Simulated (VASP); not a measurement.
# NaTl (Fd-3m) in VASP: notebook

NaTl is run at these levels: PBEsol; tasks: single point, relaxation of cell and atoms.

Everything below comes from runs of VASP 6.6.1. Logs are shortened: lines on timing, memory, paths and dates and some standing lists are left out, and cuts for length are marked.

## 1. The cell of the first run

Symmetry: Fd-3m, No. 227, cubic system. The conventional cell has a = 7.476 Å, b = 7.476 Å, c = 7.476 Å, α = 90.00°, β = 90.00°, γ = 90.00°. Na (site symmetry -43m) has 4 Na at 3.24 Å and 10 Tl at 3.24 to 3.74 Å within 4.3 Å. Tl (site symmetry -43m) has 10 Na at 3.24 to 3.74 Å and 4 Tl at 3.24 Å within 4.3 Å.

## 2. Single point, PBEsol

INCAR reads:

```
SYSTEM = NaTl
  PREC = Accurate
  ENCUT = 520
  EDIFF = 1E-7
  ISMEAR = 0
  SIGMA = 0.1
  LREAL = .FALSE.
  LASPH = .TRUE.
  NELM = 80
  ALGO = Fast
  ISIF = 2
  LWAVE = .FALSE.
  LCHARG = .FALSE.
  GGA = PS
  NBANDS = 28
```

KPOINTS reads:

```
Automatic mesh
0
G
  10 10 10
  0 0 0
```

POSCAR reads:

```
NaTl
1.0
    0.0000000000      3.7379589346      3.7379589346
    3.7379589346      0.0000000000      3.7379589346
    3.7379589346      3.7379589346      0.0000000000
Na Tl
2 2
Direct
    0.5000000000      0.5000000000      0.5000000000
    0.7500000000      0.7500000000      0.7500000000
    0.0000000000      0.0000000000      0.0000000000
    0.2500000000      0.2500000000      0.2500000000
```

Potentials or basis: VASP PAW PBE potentials, release 64 (Na_pv, Tl_d).

Launch:

```
cat potpaw_PBE.64/Na_pv/POTCAR potpaw_PBE.64/Tl_d/POTCAR > POTCAR
mpirun -np 1 vasp_std > vasp.out
```

OUTCAR:

```text
SYSTEM = NaTl
   PREC = Accurate
   ENCUT = 520
   EDIFF = 1E-7
   ISMEAR = 0
   LREAL = .FALSE.
   LASPH = .TRUE.
   NELM = 80
   ISIF = 2
   GGA = PS

 ion  position               nearest neighbor table
   1  0.500  0.500  0.500-   4 3.24   4 3.24   4 3.24   4 3.24
   2  0.750  0.750  0.750-   3 3.24   3 3.24   3 3.24   3 3.24
   3  0.000  0.000  0.000-   2 3.24   2 3.24   2 3.24   2 3.24   4 3.24   4 3.24   4 3.24   4 3.24

   4  0.250  0.250  0.250-   3 3.24   3 3.24   3 3.24   1 3.24   3 3.24   1 3.24   1 3.24   1 3.24

  LATTYP: Found a face centered cubic cell.
 ALAT       =     7.4759178692

  Lattice vectors:

 A1 = (   0.0000000000,   3.7379589346,   3.7379589346)
 A2 = (   3.7379589346,   0.0000000000,   3.7379589346)
 A3 = (   3.7379589346,   3.7379589346,   0.0000000000)

Analysis of symmetry for initial positions (statically):
=====================================================================
 Subroutine PRICEL returns:
 Original cell was already a primitive cell.

 Routine SETGRP: Setting up the symmetry group for a
 face centered cubic supercell.

 Subroutine GETGRP returns: Found 48 space group operations
 (whereof 24 operations were pure point group operations)
 out of a pool of 48 trial point group operations.

The static configuration has the point symmetry T_d .
 The point group associated with its full space group is O_h .

Analysis of symmetry for dynamics (positions and initial velocities):
=====================================================================
 Subroutine PRICEL returns:
 Original cell was already a primitive cell.

 Routine SETGRP: Setting up the symmetry group for a
 face centered cubic supercell.

 Subroutine GETGRP returns: Found 48 space group operations
 (whereof 24 operations were pure point group operations)
 out of a pool of 48 trial point group operations.

The dynamic configuration has the point symmetry T_d .
 The point group associated with its full space group is O_h .

 Subroutine INISYM returns: Found 48 space group operations
 (whereof 24 operations are pure point group operations),
 and found     1 'primitive' translations

----------------------------------------------------------------------------------------

                                     Primitive cell

  volume of cell :     104.4560

  direct lattice vectors                    reciprocal lattice vectors
     0.000000000  3.737958935  3.737958935    -0.133762839  0.133762839  0.133762839
     3.737958935  0.000000000  3.737958935     0.133762839 -0.133762839  0.133762839
     3.737958935  3.737958935  0.000000000     0.133762839  0.133762839 -0.133762839

  length of vectors
     5.286272221  5.286272221  5.286272221     0.231684034  0.231684034  0.231684034

  position of ions in fractional coordinates (direct lattice)
     0.500000000  0.500000000  0.500000000
     0.750000000  0.750000000  0.750000000
     0.000000000  0.000000000  0.000000000
     0.250000000  0.250000000  0.250000000

  ion indices of the primitive-cell ions
   primitive index   ion index
                 1           1
                 2           2
                 3           3
                 4           4

----------------------------------------------------------------------------------------

 KPOINTS: Automatic mesh

Automatic generation of k-mesh.
 Grid dimensions read from file:
 generate k-points for:   10   10   10

 Generating k-lattice:

  Cartesian coordinates                     Fractional coordinates (reciprocal lattice)
    -0.013376284  0.013376284  0.013376284     0.100000000  0.000000000  0.000000000
     0.013376284 -0.013376284  0.013376284     0.000000000  0.100000000  0.000000000
     0.013376284  0.013376284 -0.013376284     0.000000000  0.000000000  0.100000000

  Length of vectors
     0.023168403  0.023168403  0.023168403

  Shift w.r.t. Gamma in fractional coordinates (k-lattice)
     0.000000000  0.000000000  0.000000000

 Subroutine IBZKPT returns following result:
 ===========================================

 Found     47 irreducible k-points:

 Following reciprocal coordinates:
            Coordinates               Weight
  0.000000  0.000000  0.000000      1.000000
  0.100000  0.000000  0.000000      8.000000
  0.200000  0.000000  0.000000      8.000000
  0.300000  0.000000  0.000000      8.000000
  0.400000  0.000000  0.000000      8.000000
  0.500000  0.000000  0.000000      4.000000
[... 16 lines left out ...]
  0.300000  0.300000  0.000000      6.000000
  0.400000  0.300000  0.000000     24.000000
 [... further k-points ...]
   k-points           NKPTS =     47   k-points in BZ     NKDIM =     47   number of bands    NBANDS=     28
   number of dos      NEDOS =    301   number of ions     NIONS =      4
   total plane-waves  NPLWV =  64000
   dimension x,y,z NGX =    40 NGY =   40 NGZ =   40
   dimension x,y,z NGXF=    80 NGYF=   80 NGZF=   80
   ions per type =               2   2
   NGX,Y,Z   is equivalent  to a cutoff of  12.58, 12.58, 12.58 a.u.
   NGXF,Y,Z  is equivalent  to a cutoff of  25.16, 25.16, 25.16 a.u.
 SYSTEM =  NaTl
   PREC   = accura    normal or accurate (medium, high low for compatibility)
   ISTART =      0    job   : 0-new  1-cont  2-samecut
   ICHARG =      2    charge: 1-file 2-atom 10-const
   ISPIN  =      1    spin polarized calculation?
   LNONCOLLINEAR =      F non collinear calculations
   LSORBIT =      F    spin-orbit coupling
   LASPH  =      T    aspherical Exc in radial PAW
   ENCUT  =  520.0 eV  38.22 Ry    6.18 a.u.   9.83  9.83  9.83*2*pi/ulx,y,z
   NELM   =     80;   NELMIN=  2; NELMDL= -5     # of ELM steps
   EDIFF  = 0.1E-06   stopping-criterion for ELM
   LREAL  =      F    real-space projection
   EDIFFG = 0.1E-05   stopping-criterion for IOM
   NSW    =      0    number of steps for IOM
   IBRION =     -1    ionic relax: 0-MD 1-quasi-New 2-CG
   NFREE  =      0    steps in history (QN), initial steepest desc. (CG)
   ISIF   =      2    stress and relaxation
   ISYM   =      2    0-nonsym 1-usesym 2-fastsym
   POTIM  = 0.5000    time-step for ionic-motion
   TEBEG  =    0.0;   TEEND  =   0.0 temperature during run
   PSTRESS=    0.0 pullay stress
   NELECT =      40.0000    total number of electrons
   NUPDOWN=      -1.0000    fix difference up-down
   EMIN   =  10.00;   EMAX   =-10.00  energy-range for DOS
   EFERMI =   0.00;   METHOD = LEGACY
   ISMEAR =     0;   SIGMA  =   0.10  broadening in eV -4-tet -1-fermi 0-gaus
   EFERMI_NEDOS =   21; number of points for ismear=-14 and -15
   IALGO  =     68    algorithm
   IMIX   =      4    mixing-type and parameters
     AMIX     =   0.40;   BMIX     =  1.00
     AMIX_MAG =   1.60;   BMIX_MAG =  1.00
  volume/ion in A,a.u.               =      26.11       176.23
  Fermi-wavevector in a.u.,A,eV,Ry     =   1.188822  2.246549 19.229095  1.413299
  Thomas-Fermi vector in A             =   2.324943
   LORBIT       =      0    0 simple, 1 ext, 2 COOP (PROOUT), +10 PAW based schemes
   GGA     = PS    functional components
   LHFCALC =     F    Hartree Fock is set to
   AEXX    =    0.0000 exact exchange contribution
   IVDW    =     0    specifies the selected vdW correction
   LEPSILON=     F    determine dielectric tensor
   LRPA    =     F    only Hartree local field effects (RPA)
 non-spin polarized calculation
 RMM-DIIS sequential band-by-band and
 Gauss-broadening in eV      SIGMA  =   0.10
  energy-cutoff  :      520.00
  volume of cell :      104.46
 maximum number of plane-waves:      2834
   NGX = 19   NGY = 19   NGZ = 19

 number of electron      40.0000013 magnetization

 Free energy of the ion-electron system (eV)
  ---------------------------------------------------
  ext. energy  EPLUGINS =         0.00000000
  ---------------------------------------------------
  free energy    TOTEN  =        -8.58927769 eV

  energy without entropy =       -8.58407095  energy(sigma->0) =       -8.58667432

 E-fermi :   4.4867     XC(G=0):  -9.1721

 val. band max:        4.4606662901   @ k =  -0.4000   0.4000   0.0000
 cond. band min:       4.5453630855   @ k =  -0.4000   0.1000   0.0000
 fundamental gap:      0.0846967954
 Fermi energy:         4.4866876369

 k-point     1 :       0.0000    0.0000    0.0000
  band No.  band energies     occupation
      1     -20.3734      2.00000
      2     -20.3734      2.00000
      3     -20.3734      2.00000
      4     -20.3340      2.00000
      5     -20.3340      2.00000
      6     -20.3340      2.00000
[... 20 lines left out ...]
     27       9.2738      0.00000
     28       9.2742      0.00000

 k-point     2 :       0.1000    0.0000    0.0000
  band No.  band energies     occupation
      1     -20.3739      2.00000
      2     -20.3739      2.00000
      3     -20.3735      2.00000
      4     -20.3341      2.00000
      5     -20.3335      2.00000
      6     -20.3335      2.00000
[... 20 lines left out ...]
     27       8.9720      0.00000
     28       9.1737      0.00000

 k-point     3 :       0.2000    0.0000    0.0000
  band No.  band energies     occupation
      1     -20.3752      2.00000
      2     -20.3752      2.00000
      3     -20.3735      2.00000
      4     -20.3345      2.00000
      5     -20.3323      2.00000
      6     -20.3323      2.00000
[... 20 lines left out ...]
     27       8.7771      0.00000
     28       9.6639      0.00000

 k-point     4 :       0.3000    0.0000    0.0000
  band No.  band energies     occupation
      1     -20.3767      2.00000
      2     -20.3767      2.00000
      3     -20.3737      2.00000
      4     -20.3348      2.00000
      5     -20.3309      2.00000
      6     -20.3309      2.00000
[... 578 lines left out ...]
     27      10.3366      0.00000
     28      11.2595      0.00000

 k-point    23 :       0.3000    0.3000    0.0000
  band No.  band energies     occupation
      1     -20.3801      2.00000
      2     -20.3801      2.00000
      3     -20.3658      2.00000
      4     -20.3429      2.00000
      5     -20.3276      2.00000
      6     -20.3276      2.00000
[... 20 lines left out ...]
     27      10.9011      0.00000
     28      10.9042      0.00000

 k-point    24 :       0.4000    0.3000    0.0000
  band No.  band energies     occupation
      1     -20.3815      2.00000
      2     -20.3811      2.00000
      3     -20.3635      2.00000
      4     -20.3453      2.00000
      5     -20.3266      2.00000
      6     -20.3263      2.00000
[... 20 lines left out ...]
     27      11.1568      0.00000
     28      11.7999      0.00000

 [... further k-points ...]

------------------------ aborting loop because EDIFF is reached ----------------------------------------

  FORCE on cell =-STRESS in cart. coord.  units (eV):
  Direction    XX          YY          ZZ          XY          YZ          ZX
  --------------------------------------------------------------------------------------
  -------------------------------------------------------------------------------------
  Total        0.0105253      0.0105253      0.0105253      0.0000000      0.0000000      0.0000000
  in kB        0.1614397      0.1614397      0.1614397      0.0000000      0.0000000      0.0000000
  external PRESSURE =       0.1614397 kB  Pullay stress =       0.0000000 kB

 VOLUME and BASIS-vectors are now :
 -----------------------------------------------------------------------------
  energy-cutoff  :      520.00
  volume of cell :      104.46
      direct lattice vectors                 reciprocal lattice vectors
     0.000000000  3.737958935  3.737958935    -0.133762839  0.133762839  0.133762839
     3.737958935  0.000000000  3.737958935     0.133762839 -0.133762839  0.133762839
     3.737958935  3.737958935  0.000000000     0.133762839  0.133762839 -0.133762839

 POSITION                                       TOTAL-FORCE (eV/Angst)
 -----------------------------------------------------------------------------------
      3.73796      3.73796      3.73796        -0.000000     -0.000000     -0.000000
      5.60694      5.60694      5.60694         0.000000      0.000000      0.000000
      0.00000      0.00000      0.00000         0.000000      0.000000      0.000000
      1.86898      1.86898      1.86898        -0.000000      0.000000     -0.000000
 -----------------------------------------------------------------------------------
    total drift:                               -0.000000      0.000000      0.000000

  FREE ENERGIE OF THE ION-ELECTRON SYSTEM (eV)
  ---------------------------------------------------
  free  energy   TOTEN  =        -8.5892776946 eV

  energy  without entropy=       -8.5840709469  energy(sigma->0) =       -8.58667432
```

Wall time 2.9 min (1 thread of Oxide Virtual Turin-like, shared host); peak memory 0.27 GiB.

What came out:

```yaml
Free_energy: -8.5893 eV
Pressure: 0.0 GPa
Band_gap_on_the_k_mesh: zero (bands 20 and 21 overlap by 1.19 eV)
```

Levels at points of the mesh, in eV from the Fermi level:
| k point | band 18 | band 19 | band 20 | band 21 | band 22 | band 23 |
| --- | --- | --- | --- | --- | --- | --- |
| (0.00, 0.00, 0.00) | -2.85 | 0.82 | 0.82 | 0.82 | 1.67 | 1.67 |
| (0.50, 0.00, 0.00) | -5.66 | -1.29 | -0.37 | -0.37 | 2.27 | 2.27 |
| (0.50, 0.50, 0.00) | -6.60 | -1.63 | -1.63 | -0.17 | -0.17 | 6.09 |

Caveat: the PAW data sets were made with another functional, which shifts forces and pressure a little; spin-orbit coupling is left out, which moves the levels of the heavy elements.

## 3. Relaxation of cell and atoms, PBEsol

This run uses another cell than the first one, of 26.06 Å³/atom.

INCAR reads:

```
  PREC = Accurate
  ENCUT = 600
  EDIFF = 1E-7
  ISMEAR = 0
  SIGMA = 0.1
  LREAL = F
  LASPH = T
  NELM = 60
  ALGO = Fast
  ISIF = 3
  LWAVE = F
  LCHARG = F
  GGA = PS
  IBRION = 2
  NSW = 100
  EDIFFG = -0.005
```

KPOINTS reads:

```
regular mesh
0
Gamma
  10 10 10
```

POSCAR reads:

```
NaTl
1.0
    0.0000000000      3.7353000816      3.7353000816
    3.7353000816      0.0000000000      3.7353000816
    3.7353000816      3.7353000816      0.0000000000
Na Tl
2 2
Direct
    0.5000000000      0.5000000000      0.5000000000
    0.7500000000      0.7500000000      0.7500000000
    0.0000000000      0.0000000000      0.0000000000
    0.2500000000      0.2500000000      0.2500000000
```

Potentials or basis: VASP PAW PBE potentials, release 64 (Na_pv, Tl_d).

Launch:

```
cat potpaw_PBE.64/Na_pv/POTCAR potpaw_PBE.64/Tl_d/POTCAR > POTCAR
mpirun -np 1 vasp_std > vasp.out
```

Wall time 6.7 min (1 thread of Oxide Virtual Turin-like, shared host); peak memory 0.31 GiB.

Results (log left out):

* Free energy: -8.5896 eV
* Relaxed volume: 26.17 Å³/atom
* Relaxed cell: a = 5.290 Å, b = 5.290 Å, c = 5.290 Å, α = 60.00°, β = 60.00°, γ = 60.00°
* Space group after relaxing (to 0.1 Å): Fd-3m (No. 227)
* Energy gained by relaxing: 0.0 meV/atom
* Ionic steps: 3
* Pressure after relaxing: 0.0 GPa
* Band gap on the k mesh: zero (bands 20 and 21 overlap by 1.19 eV)

The path:
```tsv
step	energy change (eV)	largest force (eV/Å)	pressure (GPa)	volume (Å³)
1	0.0000	0.0000	0.10	104.23
2	-0.0001	0.0000	0.05	104.47
3	-0.0001	0.0000	0.00	104.69
```

Final structure:
```
Na Tl
1.0
     0.00000    3.74072    3.74072
     3.74072    0.00000    3.74072
     3.74072    3.74072    0.00000
Na Tl
2 2
Direct
  0.50000 0.50000 0.50000
  0.75000 0.75000 0.75000
  0.00000 0.00000 0.00000
  0.25000 0.25000 0.25000
```

Levels at points of the mesh, in eV from the Fermi level:
```csv
k point,band 17,band 18,band 19,band 20,band 21,band 22,band 23,band 24
"(0.00, 0.00, 0.00)",-8.95,-2.86,0.82,0.82,0.82,1.67,1.67,1.67
"(0.50, 0.00, 0.00)",-7.65,-5.65,-1.30,-0.36,-0.36,2.26,2.26,3.22
"(0.50, 0.50, 0.00)",-6.60,-6.60,-1.62,-1.62,-0.17,-0.17,6.08,6.08
```

Caveat: the PAW data sets were made with another functional, which shifts forces and pressure a little; spin-orbit coupling is left out, which moves the levels of the heavy elements.

The gap in the log of VASP goes by the Fermi energy; the results here count the filled bands.